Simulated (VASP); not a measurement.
# LiZn (R-3m) in VASP: single point with PBEsol

Aim: the single point of LiZn with PBEsol.

Everything below comes from runs of VASP 6.6.1. Logs are shortened: lines on timing, memory, paths and dates and some standing lists are left out, and cuts for length are marked.

### 1 The cell of the first run

It takes space group R-3m (No. 166, trigonal). Conventional cell: a = 3.059 Å, b = 3.059 Å, c = 15.081 Å, α = 90.00°, β = 90.00°, γ = 120.00°. Li (site symmetry -3m) has 6 Li at 3.06 Å and 6 Zn at 3.07 Å within 4.0 Å. Zn (site symmetry -3m) has 6 Zn at 3.06 Å and 6 Li at 3.07 Å within 4.0 Å.

### 2 Single point, PBEsol (Mg replaced by Zn, lengths x 0.958, strained)

INCAR reads:

```
SYSTEM = LiZn
PREC = Accurate
ENCUT = 520
EDIFF = 1E-7
ISMEAR = 0
SIGMA = 0.1
LREAL = .False.
LASPH = .True.
NELM = 60
ALGO = Fast
ISIF = 2
LWAVE = .False.
LCHARG = .False.
GGA = PS
NBANDS = 14
```

KPOINTS reads:

```
regular mesh
0
Gamma
  18 18 18
  0 0 0
```

POSCAR reads:

```
LiZn
1.0
    1.5293134134      0.8829495109      5.0270199261
   -1.5293134134      0.8829495109      5.0270199261
    0.0000000000     -1.7658990219      5.0270199261
Li Zn
1 1
Direct
    0.0000000000      0.0000000000      0.0000000000
    0.5000000000      0.5000000000      0.5000000000
```

Potentials or basis: VASP PAW PBE potentials, release 64 (Li_sv, Zn).

The run is started by

```bash
$ cat potpaw_PBE.64/Li_sv/POTCAR potpaw_PBE.64/Zn/POTCAR > POTCAR
$ mpirun -np 1 vasp_std > vasp.out
```

OUTCAR:

```text
SYSTEM = LiZn
   PREC = Accurate
   ENCUT = 520
   EDIFF = 1E-7
   ISMEAR = 0
   LREAL = .False.
   LASPH = .True.
   NELM = 60
   ISIF = 2
   GGA = PS

 ion  position               nearest neighbor table
   1  0.000  0.000  0.000-
   2  0.500  0.500  0.500-

  LATTYP: Found a trigonal (rhomboedric) cell.
 ALAT       =     5.3281637261
 COS(alpha) =     0.8352338978

  Lattice vectors:

 A1 = (   1.5293134134,   0.8829495109,   5.0270199261)
 A2 = (  -1.5293134134,   0.8829495109,   5.0270199261)
 A3 = (   0.0000000000,  -1.7658990219,   5.0270199261)

Analysis of symmetry for initial positions (statically):
=====================================================================
 Subroutine PRICEL returns:
 Original cell was already a primitive cell.

 Routine SETGRP: Setting up the symmetry group for a
 trigonal (rhombohedral) supercell.

 Subroutine GETGRP returns: Found 12 space group operations
 (whereof 12 operations were pure point group operations)
 out of a pool of 12 trial point group operations.

The static configuration has the point symmetry D_3d.

Analysis of symmetry for dynamics (positions and initial velocities):
=====================================================================
 Subroutine PRICEL returns:
 Original cell was already a primitive cell.

 Routine SETGRP: Setting up the symmetry group for a
 trigonal (rhombohedral) supercell.

 Subroutine GETGRP returns: Found 12 space group operations
 (whereof 12 operations were pure point group operations)
 out of a pool of 12 trial point group operations.

The dynamic configuration has the point symmetry D_3d.

 Subroutine INISYM returns: Found 12 space group operations
 (whereof 12 operations are pure point group operations),
 and found     1 'primitive' translations

----------------------------------------------------------------------------------------

                                     Primitive cell

  volume of cell :      40.7281

  direct lattice vectors                    reciprocal lattice vectors
     1.529313413  0.882949511  5.027019926     0.326944102  0.188761265  0.066308337
    -1.529313413  0.882949511  5.027019926    -0.326944102  0.188761265  0.066308337
     0.000000000 -1.765899022  5.027019926     0.000000000 -0.377522530  0.066308337

  length of vectors
     5.328163726  5.328163726  5.328163726     0.383301521  0.383301521  0.383301521

  position of ions in fractional coordinates (direct lattice)
     0.000000000  0.000000000  0.000000000
     0.500000000  0.500000000  0.500000000

  ion indices of the primitive-cell ions
   primitive index   ion index
                 1           1
                 2           2

----------------------------------------------------------------------------------------

 KPOINTS: regular mesh

Automatic generation of k-mesh.
 Grid dimensions read from file:
 generate k-points for:   18   18   18

 Generating k-lattice:

  Cartesian coordinates                     Fractional coordinates (reciprocal lattice)
     0.018163561  0.010486737  0.003683797     0.055555556  0.000000000  0.000000000
    -0.018163561  0.010486737  0.003683797     0.000000000  0.055555556  0.000000000
     0.000000000 -0.020973474  0.003683797    -0.000000000 -0.000000000  0.055555556

  Length of vectors
     0.021294529  0.021294529  0.021294529

  Shift w.r.t. Gamma in fractional coordinates (k-lattice)
     0.000000000  0.000000000  0.000000000

 Subroutine IBZKPT returns following result:
 ===========================================

 Found    580 irreducible k-points:

 Following reciprocal coordinates:
            Coordinates               Weight
  0.000000  0.000000  0.000000      1.000000
  0.055556  0.000000  0.000000      6.000000
  0.111111  0.000000  0.000000      6.000000
  0.166667  0.000000  0.000000      6.000000
  0.222222  0.000000  0.000000      6.000000
  0.277778  0.000000  0.000000      6.000000
[... 16 lines left out ...]
 -0.277778  0.055556 -0.000000     12.000000
 -0.222222  0.055556  0.000000     12.000000
 [... further k-points ...]
   k-points           NKPTS =    580   k-points in BZ     NKDIM =    580   number of bands    NBANDS=     14
   number of dos      NEDOS =    301   number of ions     NIONS =      2
   total plane-waves  NPLWV =  64000
   dimension x,y,z NGX =    40 NGY =   40 NGZ =   40
   dimension x,y,z NGXF=    80 NGYF=   80 NGZF=   80
   ions per type =               1   1
   NGX,Y,Z   is equivalent  to a cutoff of  12.48, 12.48, 12.48 a.u.
   NGXF,Y,Z  is equivalent  to a cutoff of  24.96, 24.96, 24.96 a.u.
 SYSTEM =  LiZn
   PREC   = accura    normal or accurate (medium, high low for compatibility)
   ISTART =      0    job   : 0-new  1-cont  2-samecut
   ICHARG =      2    charge: 1-file 2-atom 10-const
   ISPIN  =      1    spin polarized calculation?
   LNONCOLLINEAR =      F non collinear calculations
   LSORBIT =      F    spin-orbit coupling
   LASPH  =      T    aspherical Exc in radial PAW
   ENCUT  =  520.0 eV  38.22 Ry    6.18 a.u.   9.91  9.91  9.91*2*pi/ulx,y,z
   NELM   =     60;   NELMIN=  2; NELMDL= -5     # of ELM steps
   EDIFF  = 0.1E-06   stopping-criterion for ELM
   LREAL  =      F    real-space projection
   EDIFFG = 0.1E-05   stopping-criterion for IOM
   NSW    =      0    number of steps for IOM
   IBRION =     -1    ionic relax: 0-MD 1-quasi-New 2-CG
   NFREE  =      0    steps in history (QN), initial steepest desc. (CG)
   ISIF   =      2    stress and relaxation
   ISYM   =      2    0-nonsym 1-usesym 2-fastsym
   POTIM  = 0.5000    time-step for ionic-motion
   TEBEG  =    0.0;   TEEND  =   0.0 temperature during run
   PSTRESS=    0.0 pullay stress
   NELECT =      15.0000    total number of electrons
   NUPDOWN=      -1.0000    fix difference up-down
   EMIN   =  10.00;   EMAX   =-10.00  energy-range for DOS
   EFERMI =   0.00;   METHOD = LEGACY
   ISMEAR =     0;   SIGMA  =   0.10  broadening in eV -4-tet -1-fermi 0-gaus
   EFERMI_NEDOS =   21; number of points for ismear=-14 and -15
   IALGO  =     68    algorithm
   IMIX   =      4    mixing-type and parameters
     AMIX     =   0.40;   BMIX     =  1.00
     AMIX_MAG =   1.60;   BMIX_MAG =  1.00
  volume/ion in A,a.u.               =      20.36       137.42
  Fermi-wavevector in a.u.,A,eV,Ry     =   1.173475  2.217546 18.735815  1.377044
  Thomas-Fermi vector in A             =   2.309887
   LORBIT       =      0    0 simple, 1 ext, 2 COOP (PROOUT), +10 PAW based schemes
   GGA     = PS    functional components
   LHFCALC =     F    Hartree Fock is set to
   AEXX    =    0.0000 exact exchange contribution
   IVDW    =     0    specifies the selected vdW correction
   LEPSILON=     F    determine dielectric tensor
   LRPA    =     F    only Hartree local field effects (RPA)
 non-spin polarized calculation
 RMM-DIIS sequential band-by-band and
 Gauss-broadening in eV      SIGMA  =   0.10
  energy-cutoff  :      520.00
  volume of cell :       40.73
 maximum number of plane-waves:      1113
   NGX = 19   NGY = 19   NGZ = 19

 number of electron      15.0000012 magnetization

 Free energy of the ion-electron system (eV)
  ---------------------------------------------------
  ext. energy  EPLUGINS =         0.00000000
  ---------------------------------------------------
  free energy    TOTEN  =        -3.40446463 eV

  energy without entropy =       -3.40032583  energy(sigma->0) =       -3.40239523

 E-fermi :   0.7739     XC(G=0):  -8.6340

 val. band max:        0.7737486769   @ k =  -0.1111   0.1111   0.0000
 cond. band min:       0.7749702360   @ k =  -0.3889   0.4444   0.0556
 fundamental gap:      0.0012215591
 Fermi energy:         0.7738929839

 k-point     1 :       0.0000    0.0000    0.0000
  band No.  band energies     occupation
      1     -45.1733      2.00000
      2      -6.4024      2.00000
      3      -6.0563      2.00000
      4      -6.0563      2.00000
      5      -5.8570      2.00000
      6      -5.8570      2.00000
      7      -5.6853      2.00000
      8      -0.1095      2.00000
      9       2.1534      0.00000
     10      13.3484      0.00000
     11      13.3484      0.00000
     12      15.1184      0.00000
     13      15.3545      0.00000
     14      15.3545      0.00000

 k-point     2 :       0.0556    0.0000    0.0000
  band No.  band energies     occupation
      1     -45.1728      2.00000
      2      -6.3716      2.00000
      3      -6.0609      2.00000
      4      -6.0464      2.00000
      5      -5.8680      2.00000
      6      -5.8588      2.00000
      7      -5.6437      2.00000
      8      -0.0481      2.00000
      9       2.2079      0.00000
     10      12.7022      0.00000
     11      13.0991      0.00000
     12      14.6480      0.00000
     13      14.9618      0.00000
     14      15.1238      0.00000

 k-point     3 :       0.1111    0.0000    0.0000
  band No.  band energies     occupation
      1     -45.1718      2.00000
      2      -6.2988      2.00000
      3      -6.0722      2.00000
      4      -6.0176      2.00000
      5      -5.8990      2.00000
      6      -5.8637      2.00000
      7      -5.5016      2.00000
      8       0.1324      2.00000
      9       2.3718      0.00000
     10      11.1498      0.00000
     11      12.5360      0.00000
     12      13.3591      0.00000
     13      14.1598      0.00000
     14      14.8220      0.00000

 k-point     4 :       0.1667    0.0000    0.0000
  band No.  band energies     occupation
      1     -45.1701      2.00000
      2      -6.2330      2.00000
      3      -6.0776      2.00000
      4      -5.9730      2.00000
      5      -5.9443      2.00000
      6      -5.8712      2.00000
      7      -5.2223      2.00000
      8       0.4225      2.00000
      9       2.6464      0.00000
     10       9.3392      0.00000
     11      11.8870      0.00000
     12      11.8970      0.00000
     13      13.3077      0.00000
     14      14.2855      0.00000

 k-point     5 :       0.2222    0.0000    0.0000
  band No.  band energies     occupation
      1     -45.1681      2.00000
      2      -6.2182      2.00000
      3      -6.0548      2.00000
      4      -5.9968      2.00000
      5      -5.9178      2.00000
      6      -5.8802      2.00000
      7      -4.7845      2.00000
      8       0.8101      0.60898
      9       3.0231      0.00000
     10       7.5488      0.00000
     11      10.4338      0.00000
[... 276 lines left out ...]
 k-point    22 :      -0.3333    0.0556    0.0000
  band No.  band energies     occupation
      1     -45.1628      2.00000
      2      -6.2757      2.00000
      3      -6.1136      2.00000
      4      -5.9639      2.00000
      5      -5.9090      2.00000
      6      -5.7834      2.00000
      7      -2.9977      2.00000
      8       2.3796      0.00000
      9       2.9839      0.00000
     10       4.6830      0.00000
     11       7.2542      0.00000
     12       9.2927      0.00000
     13      10.8318      0.00000
     14      11.9861      0.00000

 k-point    23 :      -0.2778    0.0556   -0.0000
  band No.  band energies     occupation
      1     -45.1646      2.00000
      2      -6.2436      2.00000
      3      -6.0733      2.00000
      4      -6.0006      2.00000
      5      -5.8997      2.00000
      6      -5.8332      2.00000
      7      -3.8021      2.00000
      8       1.7969      0.00000
      9       3.4049      0.00000
     10       5.2625      0.00000
     11       8.2778      0.00000
     12       9.6852      0.00000
     13      11.2681      0.00000
     14      13.2631      0.00000

 k-point    24 :      -0.2222    0.0556    0.0000
  band No.  band energies     occupation
      1     -45.1668      2.00000
      2      -6.2125      2.00000
      3      -6.0445      2.00000
      4      -6.0250      2.00000
      5      -5.8924      2.00000
      6      -5.8852      2.00000
      7      -4.4674      2.00000
      8       1.2516      0.00000
      9       3.0639      0.00000
     10       6.7751      0.00000
     11       9.5217      0.00000
     12      10.2121      0.00000
     13      11.8079      0.00000
     14      14.1889      0.00000

 [... further k-points ...]

------------------------ aborting loop because EDIFF is reached ----------------------------------------

  FORCE on cell =-STRESS in cart. coord.  units (eV):
  Direction    XX          YY          ZZ          XY          YZ          ZX
  --------------------------------------------------------------------------------------
  -------------------------------------------------------------------------------------
  Total       -1.4968879     -1.4968879     -1.8178900      0.0000000      0.0000000      0.0000000
  in kB      -58.8851311    -58.8851311    -71.5128294      0.0000000      0.0000000      0.0000000
  external PRESSURE =     -63.0943639 kB  Pullay stress =       0.0000000 kB

 VOLUME and BASIS-vectors are now :
 -----------------------------------------------------------------------------
  energy-cutoff  :      520.00
  volume of cell :       40.73
      direct lattice vectors                 reciprocal lattice vectors
     1.529313413  0.882949511  5.027019926     0.326944102  0.188761265  0.066308337
    -1.529313413  0.882949511  5.027019926    -0.326944102  0.188761265  0.066308337
     0.000000000 -1.765899022  5.027019926     0.000000000 -0.377522530  0.066308337

 POSITION                                       TOTAL-FORCE (eV/Angst)
 -----------------------------------------------------------------------------------
      0.00000      0.00000      0.00000        -0.000000      0.000000     -0.000000
      0.00000     -0.00000      7.54053         0.000000     -0.000000      0.000000
 -----------------------------------------------------------------------------------
    total drift:                               -0.000000      0.000000      0.000000

  FREE ENERGIE OF THE ION-ELECTRON SYSTEM (eV)
  ---------------------------------------------------
  free  energy   TOTEN  =        -3.4044646286 eV

  energy  without entropy=       -3.4003258265  energy(sigma->0) =       -3.40239523
```

It took 35 min on 1 thread of AMD EPYC, shared host; peak memory 0.46 GiB.

What came out:

- Free energy: -3.4045 eV
- Band gap on the k mesh: zero (an odd number of electrons rules out a gap without spin polarisation)

Levels at points of the mesh, in eV from the Fermi level:
| k point | band 4 | band 5 | band 6 | band 7 | band 8 | band 9 | band 10 | band 11 | band 12 | band 13 |
| --- | --- | --- | --- | --- | --- | --- | --- | --- | --- | --- |
| (0.00, 0.00, 0.00) | -6.83 | -6.63 | -6.63 | -6.46 | -0.88 | 1.38 | 12.57 | 12.57 | 14.34 | 14.58 |
| (0.50, 0.00, 0.00) | -6.70 | -6.69 | -6.48 | -1.55 | -0.76 | 2.98 | 3.49 | 6.85 | 8.05 | 8.98 |
| (0.50, 0.50, 0.00) | -6.69 | -6.68 | -6.48 | -0.99 | -0.85 | 0.81 | 4.31 | 7.82 | 7.87 | 10.57 |
| (0.50, 0.50, 0.50) | -6.83 | -6.63 | -6.63 | -6.10 | -2.92 | 6.81 | 7.30 | 13.12 | 13.12 | 13.17 |

Caveat: the cell differs from its parent crystal (Mg replaced by Zn, lengths x 0.958, strained); the cutoff is under 1.25 times the usual one of these potentials, so pressure, stress and relaxed cells hold a basis-set (Pulay) error; the PAW data sets were made with another functional, which shifts forces and pressure a little.
